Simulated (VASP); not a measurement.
# TaRu (Cmmm) in VASP: single point with r2SCAN

Aim: the single point of TaRu with r2SCAN.

All numbers are computed with VASP 6.6.1; they aren't measurements. Logs are shortened: lines on timing, memory, paths and dates and some standing lists are left out, and cuts for length are marked.

## 1. The cell of the first run

The structure is orthorhombic, space group Cmmm (No. 65). The conventional cell has a = 4.372 Å, b = 4.642 Å, c = 3.187 Å, α = 90.00°, β = 90.00°, γ = 90.00°. Ta (site symmetry mmm) has 8 Ru at 2.71 to 2.82 Å and 6 Ta at 3.19 Å within 3.6 Å. Within 3.6 Å of Ru (site symmetry mmm) lie 8 Ta at 2.71 to 2.82 Å and 6 Ru at 3.19 Å.

## 2. Single point, r2SCAN (strain -0.0600 x Voigt [0, 0, 0, 0, 0, 1])

POSCAR reads:

```
TaRu
1.0
    3.1870000000     -0.0956100000      0.0000000000
   -0.0956100000      3.1870000000      0.0000000000
    0.0000000000      0.0000000000      3.1870000000
Ta Ru
1 1
Direct
    0.5000000000      0.5000000000      0.5000000000
    0.0000000000      0.0000000000      0.0000000000
```

INCAR.step1 reads:

```
PREC     = Accurate       # precision mode
ENCUT    = 520            # plane-wave cutoff, eV
ISMEAR   = 0              # smearing method
SIGMA    = 0.15           # smearing width, eV
LREAL    = False          # projectors in reciprocal space
LASPH    = True           # aspherical terms in the spheres
NELM     = 100            # most SCF steps
NBANDS   = 20             # bands
GGA      = PE             # functional
ALGO     = Normal         # electronic algorithm
EDIFF    = 1E-4           # SCF threshold, eV
LWAVE    = True           # write WAVECAR
LCHARG   = False          # write CHGCAR
```

INCAR.step2 reads:

```
PREC     = Accurate       # precision mode
ENCUT    = 520            # plane-wave cutoff, eV
EDIFF    = 1E-6           # SCF threshold, eV
ISMEAR   = 0              # smearing method
SIGMA    = 0.15           # smearing width, eV
LREAL    = False          # projectors in reciprocal space
LASPH    = True           # aspherical terms in the spheres
NELM     = 100            # most SCF steps
ALGO     = Normal         # electronic algorithm
ISIF     = 2              # what is computed and relaxed
LWAVE    = False          # write WAVECAR
LCHARG   = False          # write CHGCAR
METAGGA  = R2SCAN         # meta-GGA
LMIXTAU  = True         
NBANDS   = 20             # bands
ISTART   = 1
```

KPOINTS reads:

```
regular mesh
0
Gamma
  16 16 16
```

Potentials or basis: VASP PAW PBE potentials, release 64 (Ta_pv, Ru_pv).

Started as:

```
cat potpaw_PBE.64/Ta_pv/POTCAR potpaw_PBE.64/Ru_pv/POTCAR > POTCAR
cp INCAR.step1 INCAR
mpirun -np 1 vasp_std > vasp.out
cp INCAR.step2 INCAR
mpirun -np 1 vasp_std > vasp.out
```

OUTCAR:

```text
PREC = Accurate
   ENCUT = 520
   EDIFF = 1E-6
   ISMEAR = 0
   LREAL = False
   LASPH = True
   NELM = 100
   ISIF = 2
   METAGGA = R2SCAN
   ISTART = 1

 ion  position               nearest neighbor table
   1  0.500  0.500  0.500-   2 2.71   2 2.71   2 2.71   2 2.71   2 2.82   2 2.82   2 2.82   2 2.82

   2  0.000  0.000  0.000-   1 2.71   1 2.71   1 2.71   1 2.71   1 2.82   1 2.82   1 2.82   1 2.82

  LATTYP: Found a base centered orthorhombic cell.
 ALAT       =     4.3718856646
 B/A-ratio  =     1.0618556701
 C/A-ratio  =     0.7289760631

  Lattice vectors:

 A1 = (   3.1870000000,  -0.0956100000,   0.0000000000)
 A2 = (  -0.0956100000,   3.1870000000,   0.0000000000)
 A3 = (   0.0000000000,   0.0000000000,   3.1870000000)

Analysis of symmetry for initial positions (statically):
=====================================================================
 Subroutine PRICEL returns:
 Original cell was already a primitive cell.

 Routine SETGRP: Setting up the symmetry group for a
 base centered orthorhombic supercell.

 Subroutine GETGRP returns: Found  8 space group operations
 (whereof  8 operations were pure point group operations)
 out of a pool of  8 trial point group operations.

The static configuration has the point symmetry D_2h.

Analysis of symmetry for dynamics (positions and initial velocities):
=====================================================================
 Subroutine PRICEL returns:
 Original cell was already a primitive cell.

 Routine SETGRP: Setting up the symmetry group for a
 base centered orthorhombic supercell.

 Subroutine GETGRP returns: Found  8 space group operations
 (whereof  8 operations were pure point group operations)
 out of a pool of  8 trial point group operations.

The dynamic configuration has the point symmetry D_2h.

 Subroutine INISYM returns: Found  8 space group operations
 (whereof  8 operations are pure point group operations),
 and found     1 'primitive' translations

----------------------------------------------------------------------------------------

                                     Primitive cell

  volume of cell :      32.3411

  direct lattice vectors                    reciprocal lattice vectors
     3.187000000 -0.095610000  0.000000000     0.314057361  0.009421721  0.000000000
    -0.095610000  3.187000000  0.000000000     0.009421721  0.314057361  0.000000000
     0.000000000  0.000000000  3.187000000     0.000000000  0.000000000  0.313774710
[... 80 lines left out ...]
   LSORBIT =      F    spin-orbit coupling
   LASPH  =      T    aspherical Exc in radial PAW
   ENCUT  =  520.0 eV  38.22 Ry    6.18 a.u.   5.93  5.93  5.93*2*pi/ulx,y,z
   NELM   =    100;   NELMIN=  2; NELMDL=  0     # of ELM steps
   EDIFF  = 0.1E-05   stopping-criterion for ELM
   LREAL  =      F    real-space projection
   EDIFFG = 0.1E-04   stopping-criterion for IOM
   NSW    =      0    number of steps for IOM
   IBRION =     -1    ionic relax: 0-MD 1-quasi-New 2-CG
   NFREE  =      0    steps in history (QN), initial steepest desc. (CG)
   ISIF   =      2    stress and relaxation
   ISYM   =      2    0-nonsym 1-usesym 2-fastsym
   POTIM  = 0.5000    time-step for ionic-motion
   TEBEG  =    0.0;   TEEND  =   0.0 temperature during run
   PSTRESS=    0.0 pullay stress
   NELECT =      25.0000    total number of electrons
   NUPDOWN=      -1.0000    fix difference up-down
   EMIN   =  10.00;   EMAX   =-10.00  energy-range for DOS
   EFERMI =   0.00;   METHOD = LEGACY
   ISMEAR =     0;   SIGMA  =   0.15  broadening in eV -4-tet -1-fermi 0-gaus
   EFERMI_NEDOS =   21; number of points for ismear=-14 and -15
   IALGO  =     38    algorithm
   IMIX   =      4    mixing-type and parameters
     AMIX     =   0.40;   BMIX     =  1.00
     AMIX_MAG =   1.60;   BMIX_MAG =  1.00
  volume/ion in A,a.u.               =      16.17       109.12
  Fermi-wavevector in a.u.,A,eV,Ry     =   1.502461  2.839239 30.713630  2.257388
  Thomas-Fermi vector in A             =   2.613698
   LORBIT       =      0    0 simple, 1 ext, 2 COOP (PROOUT), +10 PAW based schemes
   METAGGA = R2SCAN    functional components
   LHFCALC =     F    Hartree Fock is set to
   AEXX    =    0.0000 exact exchange contribution
   IVDW    =     0    specifies the selected vdW correction
   LEPSILON=     F    determine dielectric tensor
   LRPA    =     F    only Hartree local field effects (RPA)
 non-spin polarized calculation
 Gauss-broadening in eV      SIGMA  =   0.15
  energy-cutoff  :      520.00
  volume of cell :       32.34
 maximum number of plane-waves:       890
   NGX = 11   NGY = 11   NGZ = 11

 number of electron      24.9999994 magnetization

 Free energy of the ion-electron system (eV)
  ---------------------------------------------------
  ext. energy  EPLUGINS =         0.00000000
  ---------------------------------------------------
  free energy    TOTEN  =       -74.59966283 eV

  energy without entropy =      -74.56276534  energy(sigma->0) =      -74.58121409

 E-fermi :   9.2930     XC(G=0): -14.3387

 val. band max:        9.2927277045   @ k =   0.4375  -0.0000   0.5000
 cond. band min:       9.2935819919   @ k =  -0.4375   0.1250   0.5000
 fundamental gap:      0.0008542875
 Fermi energy:         9.2929860550

 k-point     1 :       0.0000    0.0000    0.0000
  band No.  band energies     occupation
      1     -35.4017      2.00000
      2     -35.3508      2.00000
      3     -35.3013      2.00000
      4     -27.1261      2.00000
      5     -27.1044      2.00000
      6     -27.0967      2.00000
[... 541 lines left out ...]
     19      17.7399      0.00000
     20      17.7631      0.00000

 [... further k-points ...]

------------------------ aborting loop because EDIFF is reached ----------------------------------------

  FORCE on cell =-STRESS in cart. coord.  units (eV):
  Direction    XX          YY          ZZ          XY          YZ          ZX
  --------------------------------------------------------------------------------------
  -------------------------------------------------------------------------------------
  Total       -1.1860978     -1.1860978     -1.2027852      0.9145123      0.0000000      0.0000000
  in kB      -58.7592071    -58.7592071    -59.5859007     45.3048808      0.0000000      0.0000000
  external PRESSURE =     -59.0347717 kB  Pullay stress =       0.0000000 kB

 VOLUME and BASIS-vectors are now :
 -----------------------------------------------------------------------------
  energy-cutoff  :      520.00
  volume of cell :       32.34
      direct lattice vectors                 reciprocal lattice vectors
     3.187000000 -0.095610000  0.000000000     0.314057361  0.009421721  0.000000000
    -0.095610000  3.187000000  0.000000000     0.009421721  0.314057361  0.000000000
     0.000000000  0.000000000  3.187000000     0.000000000  0.000000000  0.313774710

 POSITION                                       TOTAL-FORCE (eV/Angst)
 -----------------------------------------------------------------------------------
      1.54569      1.54569      1.59350         0.000000      0.000000      0.000000
      0.00000      0.00000      0.00000        -0.000000      0.000000      0.000000
 -----------------------------------------------------------------------------------
    total drift:                                0.000000      0.000000     -0.000000

  FREE ENERGIE OF THE ION-ELECTRON SYSTEM (eV)
  ---------------------------------------------------
  free  energy   TOTEN  =       -74.5996628300 eV

  energy  without entropy=      -74.5627653446  energy(sigma->0) =      -74.58121409
```

It took 4.9 min on 1 thread of Intel Xeon 6975P-C (Granite Rapids), shared host; peak memory 0.49 GiB.

What came out:

| Quantity | Value |
| --- | --- |
| Free energy | -74.5997 eV |
| Pressure | -5.9 GPa |

Stress tensor (GPa, compression positive):
```
-5.88  4.53  0.00
 4.53 -5.88  0.00
 0.00  0.00 -5.96
```

Caveat: the cell differs from its parent crystal (strain -0.0600 x Voigt [0, 0, 0, 0, 0, 1]); the PAW data sets were made with another functional, which shifts forces and pressure a little; spin-orbit coupling is left out, which moves the levels of the heavy elements.
